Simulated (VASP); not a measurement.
# LaGa3Pd2 (P6/mmm) in VASP: further runs

The runs below take LaGa3Pd2 through single point, with r2SCAN.

Everything below comes from runs of VASP 6.6.1. Logs are shortened: lines on timing, memory, paths and dates and some standing lists are left out, and cuts for length are marked.

**1. The cell of the first run**

The structure is hexagonal, space group P6/mmm (No. 191). Conventional cell: a = 5.511 Å, b = 5.511 Å, c = 4.358 Å, α = 90.00°, β = 90.00°, γ = 120.00°. Within 4.4 Å of La (site symmetry 6/mmm) lie 6 Pd at 3.18 Å and 12 Ga at 3.51 Å and 2 La at 4.36 Å. Ga (site symmetry mmm) has 4 Pd at 2.70 Å and 4 Ga at 2.76 Å and 4 La at 3.51 Å within 3.6 Å. Pd (site symmetry -6m2) has 6 Ga at 2.70 Å and 3 La at 3.18 Å and 3 Pd at 3.18 Å within 3.6 Å.

**2. Single point, r2SCAN**

POSCAR reads:

```
LaGa3Pd2
1.0
    5.5107850188      0.0000000000      0.0000000000
   -2.7553925094      4.7724798211      0.0000000000
    0.0000000000      0.0000000000      4.3578053300
La Ga Pd
1 3 2
Direct
    0.0000000000      0.0000000000      0.0000000000
    0.5000000000      0.0000000000      0.5000000000
    0.5000000000      0.5000000000      0.5000000000
    0.0000000000      0.5000000000      0.5000000000
    0.3333333333      0.6666666667      0.0000000000
    0.6666666667      0.3333333333      0.0000000000
```

INCAR.step1 reads:

```
SYSTEM = LaGa3Pd2
PREC = Accurate ; ENCUT = 520
ISMEAR = -1 ; SIGMA = 0.1
LREAL = .False. ; LASPH = .True.
NELM = 60 ; NBANDS = 44
GGA = PE ; ALGO = Normal
EDIFF = 1E-4 ; LWAVE = .True.
LCHARG = .False.
```

INCAR.step2 reads:

```
SYSTEM = LaGa3Pd2
PREC = Accurate ; ENCUT = 520
EDIFF = 1E-7 ; ISMEAR = -1
SIGMA = 0.1 ; LREAL = .False.
LASPH = .True. ; NELM = 60
ALGO = Normal ; ISIF = 2
LWAVE = .False. ; LCHARG = .False.
METAGGA = R2SCAN ; LMIXTAU = .True.
NBANDS = 44 ; ISTART = 1
```

KPOINTS reads:

```
Automatic mesh
0
Gamma
  7 7 8
  0 0 0
```

Potentials or basis: VASP PAW PBE potentials, release 64 (La, Ga_d, Pd).

Command:

```console
> cat potpaw_PBE.64/La/POTCAR potpaw_PBE.64/Ga_d/POTCAR potpaw_PBE.64/Pd/POTCAR > POTCAR
> cp INCAR.step1 INCAR
> mpirun -np 1 vasp_std > vasp.out
> cp INCAR.step2 INCAR
> mpirun -np 1 vasp_std > vasp.out
```

OUTCAR:

```text
SYSTEM = LaGa3Pd2
   PREC = Accurate
   ENCUT = 520
   EDIFF = 1E-7
   ISMEAR = -1
   LREAL = .False.
   LASPH = .True.
   NELM = 60
   ISIF = 2
   METAGGA = R2SCAN
   ISTART = 1

 ion  position               nearest neighbor table
   1  0.000  0.000  0.000-   5 3.18   6 3.18   6 3.18   5 3.18   6 3.18   5 3.18
   2  0.500  0.000  0.500-   5 2.70   6 2.70   5 2.70   6 2.70   3 2.76   4 2.76   3 2.76   4 2.76

   3  0.500  0.500  0.500-   5 2.70   6 2.70   5 2.70   6 2.70   4 2.76   4 2.76   2 2.76   2 2.76

   4  0.000  0.500  0.500-   5 2.70   6 2.70   5 2.70   6 2.70   3 2.76   3 2.76   2 2.76   2 2.76

   5  0.333  0.667  0.000-   4 2.70   4 2.70   2 2.70   2 2.70   3 2.70   3 2.70   1 3.18   6 3.18
                             6 3.18   1 3.18   1 3.18   6 3.18
   6  0.667  0.333  0.000-   4 2.70   4 2.70   2 2.70   2 2.70   3 2.70   3 2.70   5 3.18   1 3.18
                             5 3.18   1 3.18   1 3.18   5 3.18

  LATTYP: Found a hexagonal cell.
 ALAT       =     5.5107850188
 C/A-ratio  =     0.7907775961

  Lattice vectors:

 A1 = (   5.5107850188,   0.0000000000,   0.0000000000)
 A2 = (  -2.7553925094,   4.7724798211,   0.0000000000)
 A3 = (   0.0000000000,   0.0000000000,   4.3578053300)

Analysis of symmetry for initial positions (statically):
=====================================================================
 Subroutine PRICEL returns:
 Original cell was already a primitive cell.

 Routine SETGRP: Setting up the symmetry group for a
 hexagonal supercell.

 Subroutine GETGRP returns: Found 24 space group operations
 (whereof 24 operations were pure point group operations)
 out of a pool of 24 trial point group operations.

The static configuration has the point symmetry D_6h.

Analysis of symmetry for dynamics (positions and initial velocities):
=====================================================================
 Subroutine PRICEL returns:
 Original cell was already a primitive cell.

 Routine SETGRP: Setting up the symmetry group for a
 hexagonal supercell.

 Subroutine GETGRP returns: Found 24 space group operations
 (whereof 24 operations were pure point group operations)
 out of a pool of 24 trial point group operations.

The dynamic configuration has the point symmetry D_6h.

 Subroutine INISYM returns: Found 24 space group operations
 (whereof 24 operations are pure point group operations),
 and found     1 'primitive' translations

----------------------------------------------------------------------------------------

                                     Primitive cell

  volume of cell :     114.6108

  direct lattice vectors                    reciprocal lattice vectors
     5.510785019  0.000000000  0.000000000     0.181462350  0.104767337  0.000000000
    -2.755392509  4.772479821  0.000000000     0.000000000  0.209534673  0.000000000
     0.000000000  0.000000000  4.357805330     0.000000000  0.000000000  0.229473307

  length of vectors
     5.510785019  5.510785019  4.357805330     0.209534673  0.209534673  0.229473307

  position of ions in fractional coordinates (direct lattice)
     0.000000000  0.000000000  0.000000000
     0.500000000  0.000000000  0.500000000
     0.500000000  0.500000000  0.500000000
     1.000000000  0.500000000  0.500000000
     0.333333333  0.666666667  0.000000000
     0.666666667  0.333333333  0.000000000

  ion indices of the primitive-cell ions
   primitive index   ion index
                 1           1
                 2           2
                 3           3
                 4           4
                 5           5
                 6           6

----------------------------------------------------------------------------------------

 KPOINTS: Automatic mesh

Automatic generation of k-mesh.
 Grid dimensions read from file:
 generate k-points for:    7    7    8

 Generating k-lattice:

  Cartesian coordinates                     Fractional coordinates (reciprocal lattice)
     0.025923193  0.014966762  0.000000000     0.142857143  0.000000000  0.000000000
     0.000000000  0.029933525  0.000000000     0.000000000  0.142857143  0.000000000
     0.000000000  0.000000000  0.028684163     0.000000000  0.000000000  0.125000000

  Length of vectors
     0.029933525  0.029933525  0.028684163

  Shift w.r.t. Gamma in fractional coordinates (k-lattice)
     0.000000000  0.000000000  0.000000000

 Subroutine IBZKPT returns following result:
 ===========================================

 Found     40 irreducible k-points:

 Following reciprocal coordinates:
            Coordinates               Weight
  0.000000  0.000000  0.000000      1.000000
  0.142857  0.000000  0.000000      6.000000
  0.285714  0.000000  0.000000      6.000000
  0.428571  0.000000  0.000000      6.000000
  0.142857  0.142857  0.000000      6.000000
  0.285714  0.142857  0.000000     12.000000
[... 16 lines left out ...]
  0.428571  0.142857  0.250000     12.000000
  0.285714  0.285714  0.250000     12.000000
 [... further k-points ...]
   k-points           NKPTS =     40   k-points in BZ     NKDIM =     40   number of bands    NBANDS=     44
   number of dos      NEDOS =    301   number of ions     NIONS =      6
   total plane-waves  NPLWV =  56448
   dimension x,y,z NGX =    42 NGY =   42 NGZ =   32
   dimension x,y,z NGXF=    84 NGYF=   84 NGZF=   64
   ions per type =               1   3   2
   NGX,Y,Z   is equivalent  to a cutoff of  12.67, 12.67, 12.21 a.u.
   NGXF,Y,Z  is equivalent  to a cutoff of  25.34, 25.34, 24.42 a.u.
 SYSTEM =  LaGa3Pd2
   PREC   = accura    normal or accurate (medium, high low for compatibility)
   ISTART =      1    job   : 0-new  1-cont  2-samecut
   ICHARG =      0    charge: 1-file 2-atom 10-const
   ISPIN  =      1    spin polarized calculation?
   LNONCOLLINEAR =      F non collinear calculations
   LSORBIT =      F    spin-orbit coupling
   LASPH  =      T    aspherical Exc in radial PAW
   ENCUT  =  520.0 eV  38.22 Ry    6.18 a.u.  10.25 10.25  8.10*2*pi/ulx,y,z
   NELM   =     60;   NELMIN=  2; NELMDL=  0     # of ELM steps
   EDIFF  = 0.1E-06   stopping-criterion for ELM
   LREAL  =      F    real-space projection
   EDIFFG = 0.1E-05   stopping-criterion for IOM
   NSW    =      0    number of steps for IOM
   IBRION =     -1    ionic relax: 0-MD 1-quasi-New 2-CG
   NFREE  =      0    steps in history (QN), initial steepest desc. (CG)
   ISIF   =      2    stress and relaxation
   ISYM   =      2    0-nonsym 1-usesym 2-fastsym
   POTIM  = 0.5000    time-step for ionic-motion
   TEBEG  =    0.0;   TEEND  =   0.0 temperature during run
   PSTRESS=    0.0 pullay stress
   NELECT =      70.0000    total number of electrons
   NUPDOWN=      -1.0000    fix difference up-down
   EMIN   =  10.00;   EMAX   =-10.00  energy-range for DOS
   EFERMI =   0.00;   METHOD = LEGACY
   ISMEAR =    -1;   SIGMA  =   0.10  broadening in eV -4-tet -1-fermi 0-gaus
   EFERMI_NEDOS =   21; number of points for ismear=-14 and -15
   IALGO  =     38    algorithm
   IMIX   =      4    mixing-type and parameters
     AMIX     =   0.40;   BMIX     =  1.00
     AMIX_MAG =   1.60;   BMIX_MAG =  1.00
  volume/ion in A,a.u.               =      19.10       128.91
  Fermi-wavevector in a.u.,A,eV,Ry     =   1.388990  2.624810 26.249619  1.929293
  Thomas-Fermi vector in A             =   2.513063
   LORBIT       =      0    0 simple, 1 ext, 2 COOP (PROOUT), +10 PAW based schemes
   METAGGA = R2SCAN    functional components
   LHFCALC =     F    Hartree Fock is set to
   AEXX    =    0.0000 exact exchange contribution
   IVDW    =     0    specifies the selected vdW correction
   LEPSILON=     F    determine dielectric tensor
   LRPA    =     F    only Hartree local field effects (RPA)
 non-spin polarized calculation
  energy-cutoff  :      520.00
  volume of cell :      114.61
 maximum number of plane-waves:      3112
 NGX is ok and might be reduce to    42
   NGX = 21   NGY = 21   NGZ = 17

 number of electron      70.0000031 magnetization

 Free energy of the ion-electron system (eV)
  ---------------------------------------------------
  ext. energy  EPLUGINS =         0.00000000
  ---------------------------------------------------
  free energy    TOTEN  =      -114.79905309 eV

  energy without entropy =     -114.71819214  energy(sigma->0) =     -114.75862262

 E-fermi :   7.9329     XC(G=0): -12.4570

 val. band max:        7.9325131852   @ k =   0.2857   0.2857   0.3750
 cond. band min:       7.9911993223   @ k =   0.2857   0.0000   0.3750
 fundamental gap:      0.0586861371
 Fermi energy:         7.9329463174

 k-point     1 :       0.0000    0.0000    0.0000
  band No.  band energies     occupation
      1     -25.8458      2.00000
      2      -9.1883      2.00000
      3      -9.1883      2.00000
      4      -9.0817      2.00000
      5      -7.6318      2.00000
      6      -7.5162      2.00000
[... 36 lines left out ...]
     43      10.6743      0.00000
     44      10.7379      0.00000

 k-point     2 :       0.1429    0.0000    0.0000
  band No.  band energies     occupation
      1     -25.8454      2.00000
      2      -9.2018      2.00000
      3      -9.1894      2.00000
      4      -9.0844      2.00000
      5      -7.6115      2.00000
      6      -7.5112      2.00000
[... 36 lines left out ...]
     43      10.6445      0.00000
     44      10.6974      0.00000

 k-point     3 :       0.2857    0.0000    0.0000
  band No.  band energies     occupation
      1     -25.8445      2.00000
      2      -9.2313      2.00000
      3      -9.1917      2.00000
      4      -9.0905      2.00000
      5      -7.5639      2.00000
      6      -7.4910      2.00000
[... 976 lines left out ...]
     43      10.5761      0.00000
     44      10.6791      0.00000

 k-point    24 :       0.2857    0.2857    0.2500
  band No.  band energies     occupation
      1     -25.8379      2.00000
      2      -9.2157      2.00000
      3      -9.2034      2.00000
      4      -9.1987      2.00000
      5      -7.4683      2.00000
      6      -7.4522      2.00000
[... 36 lines left out ...]
     43      10.5704      0.00000
     44      10.6809      0.00000

 [... further k-points ...]

------------------------ aborting loop because EDIFF is reached ----------------------------------------

  FORCE on cell =-STRESS in cart. coord.  units (eV):
  Direction    XX          YY          ZZ          XY          YZ          ZX
  --------------------------------------------------------------------------------------
  -------------------------------------------------------------------------------------
  Total       -2.7358110     -2.7358110     -3.1630833      0.0000000      0.0000000     -0.0000000
  in kB      -38.2447015    -38.2447015    -44.2176667      0.0000000      0.0000000     -0.0000000
  external PRESSURE =     -40.2356899 kB  Pullay stress =       0.0000000 kB

 VOLUME and BASIS-vectors are now :
 -----------------------------------------------------------------------------
  energy-cutoff  :      520.00
  volume of cell :      114.61
      direct lattice vectors                 reciprocal lattice vectors
     5.510785019  0.000000000  0.000000000     0.181462350  0.104767337  0.000000000
    -2.755392509  4.772479821  0.000000000     0.000000000  0.209534673  0.000000000
     0.000000000  0.000000000  4.357805330     0.000000000  0.000000000  0.229473307

 POSITION                                       TOTAL-FORCE (eV/Angst)
 -----------------------------------------------------------------------------------
      0.00000      0.00000      0.00000         0.000000      0.000000      0.000000
      2.75539      0.00000      2.17890         0.000000      0.000000      0.000000
      1.37770      2.38624      2.17890         0.000000      0.000000      0.000000
     -1.37770      2.38624      2.17890         0.000000      0.000000      0.000000
     -0.00000      3.18165      0.00000        -0.000000      0.000000      0.000000
      2.75539      1.59083      0.00000        -0.000000      0.000000      0.000000
 -----------------------------------------------------------------------------------
    total drift:                               -0.000000      0.000000     -0.000000

  FREE ENERGIE OF THE ION-ELECTRON SYSTEM (eV)
  ---------------------------------------------------
  free  energy   TOTEN  =      -114.7990530924 eV

  energy  without entropy=     -114.7181921403  energy(sigma->0) =     -114.75862262
```

It took 31 min on 1 thread of Intel Xeon 8259CL, shared host; peak memory 0.39 GiB.

Results:

| Item | Value |
| --- | --- |
| Free energy | -114.7991 eV |
| Pressure | -4.0 GPa |
| Band gap on the k mesh | zero (bands 35 and 36 overlap by 1.94 eV) |

Caveat: the cell stands under tension; the PAW data sets were made with another functional, which shifts forces and pressure a little; spin-orbit coupling is left out, which moves the levels of the heavy elements.

**3. Single point, r2SCAN**

This run uses another cell than the first one, of 19.47 Å³/atom.

Changes to POSCAR since step 2:

```diff
@@ -2,5 +2,5 @@
 1.0
-    5.5107850188      0.0000000000      0.0000000000
-   -2.7553925094      4.7724798211      0.0000000000
-    0.0000000000      0.0000000000      4.3578053300
+    5.5458865076     -0.0000000029      0.0000000000
+   -2.7729432513      4.8028786035      0.0000000000
+    0.0000000000      0.0000000000      4.3855628000
 La Ga Pd
```

INCAR.step1 reads:

```
SYSTEM = LaGa3Pd2
ALGO     = Normal         ! electronic algorithm
EDIFF    = 1E-4           ! SCF threshold, eV
ENCUT    = 520            ! plane-wave cutoff, eV
GGA      = PE             ! functional
ISMEAR   = -1             ! smearing method
LASPH    = .TRUE.         ! aspherical terms in the spheres
LCHARG   = .FALSE.        ! write CHGCAR
LREAL    = .FALSE.        ! projectors in reciprocal space
LWAVE    = .TRUE.         ! write WAVECAR
NBANDS   = 44             ! bands
NELM     = 100            ! most SCF steps
PREC     = Accurate       ! precision mode
SIGMA    = 0.1            ! smearing width, eV
```

INCAR.step2 reads:

```
SYSTEM = LaGa3Pd2
ALGO     = Normal         ! electronic algorithm
EDIFF    = 1E-7           ! SCF threshold, eV
ENCUT    = 520            ! plane-wave cutoff, eV
ISIF     = 2              ! what is computed and relaxed
ISMEAR   = -1             ! smearing method
ISTART   = 1            
LASPH    = .TRUE.         ! aspherical terms in the spheres
LCHARG   = .FALSE.        ! write CHGCAR
LMIXTAU  = .TRUE.       
LREAL    = .FALSE.        ! projectors in reciprocal space
LWAVE    = .FALSE.        ! write WAVECAR
METAGGA  = R2SCAN         ! meta-GGA
NBANDS   = 44             ! bands
NELM     = 100            ! most SCF steps
PREC     = Accurate       ! precision mode
SIGMA    = 0.1            ! smearing width, eV
```

KPOINTS reads:

```
k-points
0
G
  7 7 8
  0 0 0
```

Potentials or basis: VASP PAW PBE potentials, release 64 (La, Ga_d, Pd).

Command:

```console
> cat potpaw_PBE.64/La/POTCAR potpaw_PBE.64/Ga_d/POTCAR potpaw_PBE.64/Pd/POTCAR > POTCAR
> cp INCAR.step1 INCAR
> mpirun -np 1 vasp_std > vasp.out
> cp INCAR.step2 INCAR
> mpirun -np 1 vasp_std > vasp.out
```

Run time: 32 min. Hardware: 1 thread of Intel Xeon 8259CL, shared host; peak memory 0.41 GiB.

Results (log left out):

| Property | Result |
| --- | --- |
| Free energy | -114.7321 eV |
| Pressure | -5.7 GPa |
| Band gap on the k mesh | zero (bands 35 and 36 overlap by 1.90 eV) |

Stress tensor (GPa, compression positive):
```
-5.46  0.00  0.00
 0.00 -5.46  0.00
 0.00  0.00 -6.27
```

Levels at points of the mesh, in eV from the Fermi level:
```
           k point  band 31  band 32  band 33  band 34  band 35  band 36  band 37  band 38  band 39  band 40
(0.00, 0.00, 0.00)    -2.44    -2.44    -1.20    -0.71    -0.62    -0.62    -0.13     2.46     2.50     2.50
(0.00, 0.00, 0.50)    -2.71    -2.71    -0.68    -0.68    -0.67    -0.67     0.30     0.30     1.67     2.28
```

Caveat: the cell stands under tension; the PAW data sets were made with another functional, which shifts forces and pressure a little; spin-orbit coupling is left out, which moves the levels of the heavy elements.

The gap in the log of VASP goes by the Fermi energy; the results here count the filled bands.